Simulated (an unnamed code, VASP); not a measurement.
# Cross-check of TiH between VASP and the unnamed code, part 2 of 2

Wanted: the spread between two codes on one cell, functional and k mesh. The cell is taken from a series of runs on this material, whose earlier steps may have relaxed, scaled, displaced or heated it; both programs get it as it stands.

VASP 6.6.1 and the unnamed code.

So far: The structure; the unnamed code: zone-centre phonons, LDA.

## 3. VASP: zone-centre phonons, LDA

Level of this step: LDA; plane waves and PAW (Ti_sv, H) (VASP).

The same cell, functional (in two slightly different forms), mesh and smearing now go to VASP, with its own data sets.

Lines of VASP's logs that name or quote its potential files are left out.

File INCAR:

```
SYSTEM = TiH
PREC = Accurate
ENCUT = 500
EDIFF = 1E-08
NELM = 120
ISMEAR = 1
SIGMA = 0.15
LREAL = .FALSE.
ALGO = Normal
GGA = CA
NBANDS = 12
LASPH = .TRUE.
LORBIT = 11
LWAVE = .FALSE.
LCHARG = .FALSE.
ISIF = 2
IBRION = 8
GGA_COMPAT = .FALSE.
KPAR = 2
```

File POSCAR:

```
TiH
1.0
    0.0000000000      2.0718803022      2.0718803022
    2.0718803022      0.0000000000      2.0718803022
    2.0718803022      2.0718803022      0.0000000000
Ti H
1 1
Direct
    0.0000000000      0.0000000000      0.0000000000
    0.5000000000      0.5000000000      0.5000000000
```

File KPOINTS:

```
Automatic mesh
0
Gamma
16 16 16
0 0 0
```

The projector-augmented-wave data sets are Ti_sv and H (LDA family, release 64).

Run with:

```
$ mpirun -np 2 vasp_std
```

Numbers of over 12 decimals in the logs are rounded to 6 here.

Output:

```text
[banner, memory and clock lines left out]
running    2 mpi-ranks, on    1 nodes
 distrk:  each k-point on    1 cores,    2 groups
 distr:  one band on    1 cores,    1 groups

 POSCAR found type information on POSCAR TiH
 POSCAR found :  2 types and       2 ions
 LDA part: xc-table for (Slater(with rela. corr.)+CA(PZ))
 , standard interpolation
 POSCAR, INCAR and KPOINTS ok, starting setup
 FFT: planning ... GRIDC
 FFT: planning ... GRID_SOFT
 FFT: planning ... GRID
 WAVECAR not read
 entering main loop
       N       E                     dE             d eps       ncg     rms          rms(c)
DAV:   1     0.864790673548E+02    0.86479E+02   -0.65940E+03  3484   0.121E+03
DAV:   2    -0.100530042325E+02   -0.96532E+02   -0.93925E+02  3624   0.308E+02
DAV:   3    -0.143311214088E+02   -0.42781E+01   -0.42200E+01  4632   0.678E+01
DAV:   4    -0.144363833629E+02   -0.10526E+00   -0.10505E+00  3984   0.948E+00
DAV:   5    -0.144390509611E+02   -0.26676E-02   -0.26673E-02  4256   0.130E+00    0.109E+01
DAV:   6    -0.129285589326E+02    0.15105E+01   -0.25841E+00  3732   0.271E+01    0.248E+00
DAV:   7    -0.128887902888E+02    0.39769E-01   -0.12286E-01  4116   0.325E+00    0.130E+00
DAV:   8    -0.128866234521E+02    0.21668E-02   -0.35607E-02  4160   0.234E+00    0.355E-01
DAV:   9    -0.128876955420E+02   -0.10721E-02   -0.30088E-03  4076   0.522E-01    0.654E-02
DAV:  10    -0.128876216898E+02    0.73852E-04   -0.20321E-04  3900   0.153E-01    0.174E-02
DAV:  11    -0.128876142987E+02    0.73911E-05   -0.26794E-05  3676   0.776E-02    0.138E-02
DAV:  12    -0.128876140310E+02    0.26769E-06   -0.47407E-06  3696   0.263E-02    0.134E-03
DAV:  13    -0.128876140157E+02    0.15353E-07   -0.24866E-07  3780   0.532E-03    0.184E-03
DAV:  14    -0.128876140364E+02   -0.20708E-07   -0.52891E-08  3544   0.244E-03    0.149E-04
DAV:  15    -0.128876140372E+02   -0.78512E-09   -0.10996E-09  2176   0.384E-04
   1 F= -.12887614E+02 E0= -.12887910E+02  d E =0.888802E-03
 Linear response reoptimize wavefunctions to high precision
DAV:   1    -0.128876140372E+02   -0.74579E-10   -0.17979E-10  2392   0.203E-04
 Linear response DOF=           2
 Linear response progress:
  Degree of freedom:   1/  2
       N       E                     dE             d eps       ncg     rms          rms(c)
RMM:   1    -0.612062797081E+00   -0.61206E+00    0.17683E+01  8468   0.146E+02
RMM:   2    -0.593373805954E+00    0.18689E-01   -0.27125E-01 14243   0.519E+00    0.204E-01
RMM:   3    -0.591175764914E+00    0.21980E-02   -0.16119E-02 15884   0.129E+00    0.102E-01
RMM:   4    -0.590723626121E+00    0.45214E-03   -0.59401E-03 17229   0.533E-01    0.205E-02
RMM:   5    -0.591378933217E+00   -0.65531E-03   -0.12557E-03 18414   0.207E-01    0.109E-02
RMM:   6    -0.591665940749E+00   -0.28701E-03   -0.17774E-04 18213   0.780E-02    0.815E-03
RMM:   7    -0.592230582644E+00   -0.56464E-03   -0.35155E-05 16138   0.435E-02    0.691E-03
RMM:   8    -0.592075987625E+00    0.15460E-03   -0.11276E-05 17104   0.189E-02    0.199E-03
RMM:   9    -0.591993405910E+00    0.82582E-04   -0.58361E-06 17413   0.111E-02    0.773E-04
RMM:  10    -0.592024765570E+00   -0.31360E-04   -0.30348E-06 17693   0.504E-03    0.465E-05
RMM:  11    -0.592019916713E+00    0.48489E-05   -0.19725E-06 18776   0.285E-03    0.155E-04
RMM:  12    -0.592022821725E+00   -0.29050E-05   -0.15830E-06 18374   0.160E-03    0.968E-05
RMM:  13    -0.592024944164E+00   -0.21224E-05   -0.11295E-06 18377   0.997E-04    0.495E-05
RMM:  14    -0.592025978894E+00   -0.10347E-05   -0.80917E-07 18509   0.660E-04    0.273E-05
[...]
RMM:  23    -0.592027230965E+00    0.55093E-07   -0.23258E-07 17912   0.950E-05    0.181E-06
RMM:  24    -0.592027211062E+00    0.19903E-07   -0.19601E-07 17274   0.808E-05    0.139E-06
RMM:  25    -0.592027212835E+00   -0.17733E-08   -0.17502E-07 16073   0.698E-05    0.886E-07
RMM:  26    -0.592027221964E+00   -0.91285E-08   -0.14868E-07 20067   0.644E-05    0.192E-06
RMM:  27    -0.592027215931E+00    0.60330E-08   -0.13147E-07 14157   0.533E-05    0.323E-07
RMM:  28    -0.592027213799E+00    0.21315E-08   -0.11310E-07  8759   0.453E-05    0.256E-07
RMM:  29    -0.592027213996E+00   -0.19656E-09   -0.10079E-07  7306   0.396E-05    0.200E-07
RMM:  30    -0.592027213782E+00    0.21347E-09   -0.86441E-08  6993   0.347E-05    0.415E-07
 first order change of Fermi-energy  -0.57182E-03
 force on displaced ion       1 direction 1 :  -3.030   0.000   0.000
 Linear response progress:
  Degree of freedom:   2/  2
       N       E                     dE             d eps       ncg     rms          rms(c)
RMM:   1    -0.146641900237E-01   -0.14664E-01    0.52300E-03 17624   0.801E-01
RMM:   2    -0.150152516015E-01   -0.35106E-03   -0.10419E-03 16798   0.188E-01    0.883E-02
RMM:   3    -0.153195365248E-01   -0.30428E-03   -0.32668E-04 17035   0.839E-02    0.498E-02
RMM:   4    -0.159244861012E-01   -0.60495E-03   -0.14028E-04 16066   0.654E-02    0.274E-03
RMM:   5    -0.159518263656E-01   -0.27340E-04   -0.18469E-05 17786   0.218E-02    0.797E-04
RMM:   6    -0.159495340310E-01    0.22923E-05   -0.36879E-06 18363   0.893E-03    0.416E-04
RMM:   7    -0.159475185166E-01    0.20155E-05   -0.74189E-07 17941   0.435E-03    0.122E-04
RMM:   8    -0.159488874105E-01   -0.13689E-05   -0.16409E-07 18625   0.212E-03    0.774E-05
RMM:   9    -0.159480552013E-01    0.83221E-06   -0.41010E-08 18622   0.110E-03    0.233E-05
RMM:  10    -0.159483468944E-01   -0.29169E-06   -0.11857E-08 18740   0.551E-04    0.214E-05
RMM:  11    -0.159483470991E-01   -0.20466E-09   -0.12184E-08 19305   0.270E-04    0.220E-05
 first order change of Fermi-energy  -0.95020E-04
 force on displaced ion       2 direction 1 :  -3.046   0.000   0.000
 Linear response finished
```

Parts of OUTCAR (step 3):

```text
ion  position               nearest neighbor table
   1  0.000  0.000  0.000-
   2  0.500  0.500  0.500-

  LATTYP: Found a face centered cubic cell.
 ALAT       =     4.1437606044

 Subroutine GETGRP returns: Found 48 space group operations
 (whereof 48 operations were pure point group operations)

The static configuration has the point symmetry O_h .

 Found    145 irreducible k-points:

   k-points           NKPTS =    145   k-points in BZ     NKDIM =    145   number of bands    NBANDS=     12

   dimension x,y,z NGX =    24 NGY =   24 NGZ =   24
   dimension x,y,z NGXF=    48 NGYF=   48 NGZF=   48

   ENCUT  =  500.0 eV  36.75 Ry    6.06 a.u.   5.34  5.34  5.34*2*pi/ulx,y,z

   NELECT =      13.0000    total number of electrons

 k-points in reciprocal lattice and weights: Automatic mesh
   0.00000000  0.00000000  0.00000000       0.000
   0.06250000  0.00000000  0.00000000       0.002
   0.12500000  0.00000000  0.00000000       0.002
   0.18750000  0.00000000  0.00000000       0.002
   0.25000000  0.00000000  0.00000000       0.002
   0.31250000  0.00000000  0.00000000       0.002
   0.37500000  0.00000000  0.00000000       0.002
   0.43750000  0.00000000  0.00000000       0.002
   0.50000000  0.00000000  0.00000000       0.001
[...]
-0.31250000  0.50000000  0.18750000       0.003
  -0.25000000  0.50000000  0.25000000       0.001

 average (electrostatic) potential at core
       1 -71.6494       2 -28.3207

  Total       -0.4906079     -0.4906079     -0.4906079     -0.0000000      0.0000000     -0.0000000
  in kB      -44.1897122    -44.1897122    -44.1897122     -0.0000000      0.0000000     -0.0000000
  external PRESSURE =     -44.1897122 kB  Pullay stress =       0.0000000 kB

  energy-cutoff  :      500.00
  volume of cell :       17.79
      direct lattice vectors                 reciprocal lattice vectors
     0.000000000  2.071880302  2.071880302    -0.241326683  0.241326683  0.241326683
     2.071880302  0.000000000  2.071880302     0.241326683 -0.241326683  0.241326683
     2.071880302  2.071880302  0.000000000     0.241326683  0.241326683 -0.241326683

 POSITION                                       TOTAL-FORCE (eV/Angst)
 -----------------------------------------------------------------------------------
      0.00000      0.00000      0.00000        -0.000000      0.000000     -0.000000
      2.07188      2.07188      2.07188         0.000000     -0.000000      0.000000
 -----------------------------------------------------------------------------------
    total drift:                                0.000000     -0.000000     -0.000000

 Eigenvectors and eigenvalues of the dynamical matrix
 ----------------------------------------------------

   1 f  =   27.564456 THz   173.192583 2PiTHz  919.451273 cm-1   113.997378 meV
             X         Y         Z           dx          dy          dz
      0.000000  0.000000  0.000000     0.000000    0.142668    0.000000
      2.071880  2.071880  2.071880     0.000000   -0.989771    0.000000

   2 f  =   27.564456 THz   173.192583 2PiTHz  919.451273 cm-1   113.997378 meV
             X         Y         Z           dx          dy          dz
      0.000000  0.000000  0.000000    -0.142668    0.000000    0.000000
      2.071880  2.071880  2.071880     0.989771    0.000000    0.000000

   3 f  =   27.564456 THz   173.192583 2PiTHz  919.451273 cm-1   113.997378 meV
             X         Y         Z           dx          dy          dz
      0.000000  0.000000  0.000000     0.000000    0.000000   -0.142668
      2.071880  2.071880  2.071880     0.000000    0.000000    0.989771

   4 f/i=    0.010153 THz     0.063792 2PiTHz    0.338661 cm-1     0.041989 meV
             X         Y         Z           dx          dy          dz
      0.000000  0.000000  0.000000     0.000000   -0.989771    0.000000
      2.071880  2.071880  2.071880     0.000000   -0.142668    0.000000

   5 f/i=    0.010153 THz     0.063792 2PiTHz    0.338661 cm-1     0.041989 meV
             X         Y         Z           dx          dy          dz
      0.000000  0.000000  0.000000     0.989771    0.000000    0.000000
      2.071880  2.071880  2.071880     0.142668    0.000000    0.000000

   6 f/i=    0.010153 THz     0.063792 2PiTHz    0.338661 cm-1     0.041989 meV
             X         Y         Z           dx          dy          dz
      0.000000  0.000000  0.000000     0.000000    0.000000    0.989771
      2.071880  2.071880  2.071880     0.000000    0.000000    0.142668

 ELASTIC MODULI CONTR FROM IONIC RELAXATION (kBar)
 Direction    XX          YY          ZZ          XY          YZ          ZX
 --------------------------------------------------------------------------------
 XX           0.0000      0.0000      0.0000      0.0000      0.0000      0.0000
 YY           0.0000      0.0000      0.0000      0.0000      0.0000      0.0000
 ZZ           0.0000      0.0000      0.0000      0.0000      0.0000      0.0000
 XY           0.0000      0.0000      0.0000      0.0000      0.0000      0.0000
 YZ           0.0000      0.0000      0.0000      0.0000      0.0000      0.0000
 ZX           0.0000      0.0000      0.0000      0.0000      0.0000      0.0000
 --------------------------------------------------------------------------------
```

## 4. Differences

Known differences besides the potentials themselves: the two LDA forms differ slightly; VASP's run holds the zone centre alone; the cutoff is 420 eV in the unnamed code and 500 eV in VASP; VASP's log shows a relativistic correction to its local exchange, the unnamed code's none. Total energies have different zeros and are not compared.

The two programs side by side:

| quantity | unnamed code | VASP | difference |
| --- | --- | --- | --- |
| optical mode 1 to 3 (cm⁻¹) | 909.3 | 919.5 | -1.11 % |

Modes are paired by rising frequency, not by their patterns, so a pair may set unlike modes beside each other; they are those without the splitting of longitudinal modes.

## 5. Results

```
r.m.s. difference of the optical zone-centre modes, each program's sorted by frequency (zone-centre phonons, LDA) : 10 cm⁻¹
difference in optical mode 1 to 3 (zone-centre phonons, LDA)                                                      : -1.1 %
```

What this shows: The r.m.s. difference of the optical zone-centre modes, each program's sorted by frequency is 10 cm⁻¹ (zone-centre phonons, LDA). Among the rows given in per cent, the largest difference of the zone-centre phonons, LDA pair is in optical mode 1 to 3, -1.1 %. Such differences can come from data sets, numerical settings and the points named under the comparisons, not from the functional's error against experiment.

[Lines on the potential files, build, host, timing and source positions are cut from VASP's logs without a mark.]

[Logs are printed without paths, hosts, clocks, repeated set-up lines and the standing remarks that a program may print on its own settings, such as how far it seeks lower states.]

[Hosts, paths, dates, database ids (printed as entryN), source tags and the programs' standing remarks are cut or masked in the printed files.]

[VASP runs that did not converge can be left out without a line of their own.]
